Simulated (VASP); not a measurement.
# HgPt (P4/mmm) in VASP: further runs, part 2 of 4

VASP 6.6.1. Earlier steps stand in the parts before.

## 3. Single point, PBEsol (strain +0.015 along x and y, +0.015 along z)

File INCAR:

```
PREC = Accurate
ENCUT = 520
EDIFF = 1E-6
ISMEAR = 0
SIGMA = 0.15
LREAL = False
LASPH = True
NELM = 100
ALGO = Fast
ISIF = 2
LWAVE = False
LCHARG = False
GGA = PS
NBANDS = 18
```

File KPOINTS:

```
Automatic mesh
0
Gamma
  16 16 12
```

File POSCAR:

```
HgPt
1.0
    3.0155650000      0.0000000000      0.0000000000
    0.0000000000      3.0155650000      0.0000000000
    0.0000000000      0.0000000000      3.8823750000
Hg Pt
1 1
Direct
    0.0000000000      0.0000000000      0.0000000000
    0.5000000000      0.5000000000      0.5000000000
```

Potentials or basis: VASP PAW PBE potentials, release 64 (Hg, Pt).

Started as:

```sh
cat potpaw_PBE.64/Hg/POTCAR potpaw_PBE.64/Pt/POTCAR > POTCAR
mpirun -np 1 vasp_std > vasp.out
```

OUTCAR:

```text
PREC = Accurate
   ENCUT = 520
   EDIFF = 1E-6
   ISMEAR = 0
   LREAL = False
   LASPH = True
   NELM = 100
   ISIF = 2
   GGA = PS

 ion  position               nearest neighbor table
   1  0.000  0.000  0.000-   2 2.88   2 2.88   2 2.88   2 2.88   2 2.88   2 2.88   2 2.88   2 2.88

   2  0.500  0.500  0.500-   1 2.88   1 2.88   1 2.88   1 2.88   1 2.88   1 2.88   1 2.88   1 2.88

  LATTYP: Found a simple tetragonal cell.
 ALAT       =     3.0155650000
 C/A-ratio  =     1.2874453046

  Lattice vectors:

 A1 = (   3.0155650000,   0.0000000000,   0.0000000000)
 A2 = (   0.0000000000,   3.0155650000,   0.0000000000)
 A3 = (   0.0000000000,   0.0000000000,   3.8823750000)

Analysis of symmetry for initial positions (statically):
=====================================================================
 Subroutine PRICEL returns:
 Original cell was already a primitive cell.

 Routine SETGRP: Setting up the symmetry group for a
 simple tetragonal supercell.

 Subroutine GETGRP returns: Found 16 space group operations
 (whereof 16 operations were pure point group operations)
 out of a pool of 16 trial point group operations.

The static configuration has the point symmetry D_4h.

Analysis of symmetry for dynamics (positions and initial velocities):
=====================================================================
 Subroutine PRICEL returns:
 Original cell was already a primitive cell.

 Routine SETGRP: Setting up the symmetry group for a
 simple tetragonal supercell.

 Subroutine GETGRP returns: Found 16 space group operations
 (whereof 16 operations were pure point group operations)
 out of a pool of 16 trial point group operations.

The dynamic configuration has the point symmetry D_4h.

 Subroutine INISYM returns: Found 16 space group operations
 (whereof 16 operations are pure point group operations),
 and found     1 'primitive' translations

----------------------------------------------------------------------------------------

                                     Primitive cell

  volume of cell :      35.3049

  direct lattice vectors                    reciprocal lattice vectors
     3.015565000  0.000000000  0.000000000     0.331612816  0.000000000  0.000000000
     0.000000000  3.015565000  0.000000000     0.000000000  0.331612816  0.000000000
     0.000000000  0.000000000  3.882375000     0.000000000  0.000000000  0.257574294

  length of vectors
     3.015565000  3.015565000  3.882375000     0.331612816  0.331612816  0.257574294

  position of ions in fractional coordinates (direct lattice)
     0.000000000  0.000000000  0.000000000
     0.500000000  0.500000000  0.500000000

  ion indices of the primitive-cell ions
   primitive index   ion index
                 1           1
                 2           2

----------------------------------------------------------------------------------------

 KPOINTS: Automatic mesh

Automatic generation of k-mesh.
 Grid dimensions read from file:
 generate k-points for:   16   16   12

 Generating k-lattice:

  Cartesian coordinates                     Fractional coordinates (reciprocal lattice)
     0.020725801  0.000000000  0.000000000     0.062500000  0.000000000  0.000000000
     0.000000000  0.020725801  0.000000000     0.000000000  0.062500000  0.000000000
     0.000000000  0.000000000  0.021464525     0.000000000  0.000000000  0.083333333

  Length of vectors
     0.020725801  0.020725801  0.021464525

  Shift w.r.t. Gamma in fractional coordinates (k-lattice)
     0.000000000  0.000000000  0.000000000

 Subroutine IBZKPT returns following result:
 ===========================================

 Found    315 irreducible k-points:

 Following reciprocal coordinates:
            Coordinates               Weight
  0.000000  0.000000  0.000000      1.000000
  0.062500  0.000000  0.000000      4.000000
  0.125000  0.000000  0.000000      4.000000
  0.187500  0.000000  0.000000      4.000000
  0.250000  0.000000  0.000000      4.000000
  0.312500  0.000000  0.000000      4.000000
[... 16 lines left out ...]
  0.437500  0.125000  0.000000      8.000000
  0.500000  0.125000  0.000000      4.000000
 [... further k-points ...]
   k-points           NKPTS =    315   k-points in BZ     NKDIM =    315   number of bands    NBANDS=     18
   number of dos      NEDOS =    301   number of ions     NIONS =      2
   total plane-waves  NPLWV =  17280
   dimension x,y,z NGX =    24 NGY =   24 NGZ =   30
   dimension x,y,z NGXF=    48 NGYF=   48 NGZF=   60
   ions per type =               1   1
   NGX,Y,Z   is equivalent  to a cutoff of  13.23, 13.23, 12.85 a.u.
   NGXF,Y,Z  is equivalent  to a cutoff of  26.46, 26.46, 25.69 a.u.
 SYSTEM =  unknown system
   PREC   = accura    normal or accurate (medium, high low for compatibility)
   ISTART =      0    job   : 0-new  1-cont  2-samecut
   ICHARG =      2    charge: 1-file 2-atom 10-const
   ISPIN  =      1    spin polarized calculation?
   LNONCOLLINEAR =      F non collinear calculations
   LSORBIT =      F    spin-orbit coupling
   LASPH  =      T    aspherical Exc in radial PAW
   ENCUT  =  520.0 eV  38.22 Ry    6.18 a.u.   5.61  5.61  7.22*2*pi/ulx,y,z
   NELM   =    100;   NELMIN=  2; NELMDL= -5     # of ELM steps
   EDIFF  = 0.1E-05   stopping-criterion for ELM
   LREAL  =      F    real-space projection
   EDIFFG = 0.1E-04   stopping-criterion for IOM
   NSW    =      0    number of steps for IOM
   IBRION =     -1    ionic relax: 0-MD 1-quasi-New 2-CG
   NFREE  =      0    steps in history (QN), initial steepest desc. (CG)
   ISIF   =      2    stress and relaxation
   ISYM   =      2    0-nonsym 1-usesym 2-fastsym
   POTIM  = 0.5000    time-step for ionic-motion
   TEBEG  =    0.0;   TEEND  =   0.0 temperature during run
   PSTRESS=    0.0 pullay stress
   NELECT =      22.0000    total number of electrons
   NUPDOWN=      -1.0000    fix difference up-down
   EMIN   =  10.00;   EMAX   =-10.00  energy-range for DOS
   EFERMI =   0.00;   METHOD = LEGACY
   ISMEAR =     0;   SIGMA  =   0.15  broadening in eV -4-tet -1-fermi 0-gaus
   EFERMI_NEDOS =   21; number of points for ismear=-14 and -15
   IALGO  =     68    algorithm
   IMIX   =      4    mixing-type and parameters
     AMIX     =   0.40;   BMIX     =  1.00
     AMIX_MAG =   1.60;   BMIX_MAG =  1.00
  volume/ion in A,a.u.               =      17.65       119.12
  Fermi-wavevector in a.u.,A,eV,Ry     =   1.398312  2.642427 26.603153  1.955277
  Thomas-Fermi vector in A             =   2.521482
   LORBIT       =      0    0 simple, 1 ext, 2 COOP (PROOUT), +10 PAW based schemes
   GGA     = PS    functional components
   LHFCALC =     F    Hartree Fock is set to
   AEXX    =    0.0000 exact exchange contribution
   IVDW    =     0    specifies the selected vdW correction
   LEPSILON=     F    determine dielectric tensor
   LRPA    =     F    only Hartree local field effects (RPA)
 non-spin polarized calculation
 RMM-DIIS sequential band-by-band and
 Gauss-broadening in eV      SIGMA  =   0.15
  energy-cutoff  :      520.00
  volume of cell :       35.30
 maximum number of plane-waves:       967
 NGX is ok and might be reduce to    24
   NGX = 11   NGY = 11   NGZ = 15

 number of electron      22.0000002 magnetization

 Free energy of the ion-electron system (eV)
  ---------------------------------------------------
  ext. energy  EPLUGINS =         0.00000000
  ---------------------------------------------------
  free energy    TOTEN  =        -7.52929293 eV

  energy without entropy =       -7.52260271  energy(sigma->0) =       -7.52594782

 E-fermi :   6.6981     XC(G=0): -12.6895

 val. band max:        6.6932817538   @ k =   0.4375   0.1250   0.5000
 cond. band min:       6.7042908682   @ k =   0.1875   0.1250   0.3333
 fundamental gap:      0.0110091144
 Fermi energy:         6.6980551839

 k-point     1 :       0.0000    0.0000    0.0000
  band No.  band energies     occupation
      1      -3.5461      2.00000
      2      -1.7742      2.00000
      3      -1.5739      2.00000
      4      -0.1876      2.00000
      5      -0.1876      2.00000
      6       0.3892      2.00000
[... 10 lines left out ...]
     17      21.9935      0.00000
     18      24.0498      0.00000
[... 463 lines left out ...]
 k-point    24 :       0.5000    0.1250    0.0000
  band No.  band energies     occupation
      1      -1.0918      2.00000
      2      -0.9590      2.00000
      3      -0.7186      2.00000
      4      -0.6228      2.00000
      5      -0.1549      2.00000
      6       1.6359      2.00000
[... 10 lines left out ...]
     17      18.9817      0.00000
     18      20.1152      0.00000

 [... further k-points ...]

------------------------ aborting loop because EDIFF is reached ----------------------------------------

  FORCE on cell =-STRESS in cart. coord.  units (eV):
  Direction    XX          YY          ZZ          XY          YZ          ZX
  --------------------------------------------------------------------------------------
  -------------------------------------------------------------------------------------
  Total       -0.8693709     -0.8693709     -0.6841420      0.0000000      0.0000000      0.0000000
  in kB      -39.4530714    -39.4530714    -31.0471644      0.0000000      0.0000000      0.0000000
  external PRESSURE =     -36.6511024 kB  Pullay stress =       0.0000000 kB

 VOLUME and BASIS-vectors are now :
 -----------------------------------------------------------------------------
  energy-cutoff  :      520.00
  volume of cell :       35.30
      direct lattice vectors                 reciprocal lattice vectors
     3.015565000  0.000000000  0.000000000     0.331612816  0.000000000  0.000000000
     0.000000000  3.015565000  0.000000000     0.000000000  0.331612816  0.000000000
     0.000000000  0.000000000  3.882375000     0.000000000  0.000000000  0.257574294

 POSITION                                       TOTAL-FORCE (eV/Angst)
 -----------------------------------------------------------------------------------
      0.00000      0.00000      0.00000         0.000000      0.000000      0.000000
      1.50778      1.50778      1.94119         0.000000      0.000000      0.000000
 -----------------------------------------------------------------------------------
    total drift:                                0.000000      0.000000     -0.000000

  FREE ENERGIE OF THE ION-ELECTRON SYSTEM (eV)
  ---------------------------------------------------
  free  energy   TOTEN  =        -7.5292929286 eV

  energy  without entropy=       -7.5226027117  energy(sigma->0) =       -7.52594782
```

OSZICAR:

```text
N       E                     dE             d eps       ncg     rms          rms(c)
DAV:   1     0.146628237614E+03    0.14663E+03   -0.11869E+04 11668   0.121E+03
DAV:   2    -0.470241721204E+01   -0.15133E+03   -0.14362E+03 11870   0.291E+02
DAV:   3    -0.789976167122E+01   -0.31973E+01   -0.31821E+01 13240   0.465E+01
DAV:   4    -0.791185705232E+01   -0.12095E-01   -0.12093E-01 12476   0.262E+00
DAV:   5    -0.791196431697E+01   -0.10726E-03   -0.10726E-03 12692   0.279E-01    0.121E+01
RMM:   6    -0.758300676504E+01    0.32896E+00   -0.46724E-01 11421   0.557E+00    0.830E+00
RMM:   7    -0.753417413330E+01    0.48833E-01   -0.12677E-01 11641   0.251E+00    0.240E+00
RMM:   8    -0.752991556355E+01    0.42586E-02   -0.12391E-02 12039   0.101E+00    0.472E-01
RMM:   9    -0.752930536453E+01    0.61020E-03   -0.11107E-03 12225   0.317E-01    0.107E-01
RMM:  10    -0.752929294296E+01    0.12422E-04   -0.11374E-04 12429   0.835E-02    0.256E-02
RMM:  11    -0.752929277415E+01    0.16881E-06   -0.19555E-05 12464   0.319E-02    0.846E-03
RMM:  12    -0.752929292858E+01   -0.15443E-06   -0.34617E-06 10317   0.148E-02
   1 F= -.75292929E+01 E0= -.75259478E+01  d E =-.669022E-02
```

Wall time 2 min (1 thread of AMD EPYC 7R13 (Zen 3), shared host); peak memory 0.28 GiB.

Results:

```
Free energy            : -7.5293 eV
Pressure               : -3.7 GPa
Band gap on the k mesh : zero (bands 11 and 12 overlap by 3.81 eV)
```

Stress tensor (GPa, compression positive):
```
-3.95  0.00  0.00
 0.00 -3.95  0.00
 0.00  0.00 -3.10
```

Caveat: the cell differs from its parent crystal (strain +0.015 along x and y, +0.015 along z); the cell stands under tension; the PAW data sets were made with another functional, which shifts forces and pressure a little; spin-orbit coupling is left out, which moves the levels of the heavy elements.

[end of part 2 of 4]

The gap in the log of VASP goes by the Fermi energy; the results here count the filled bands.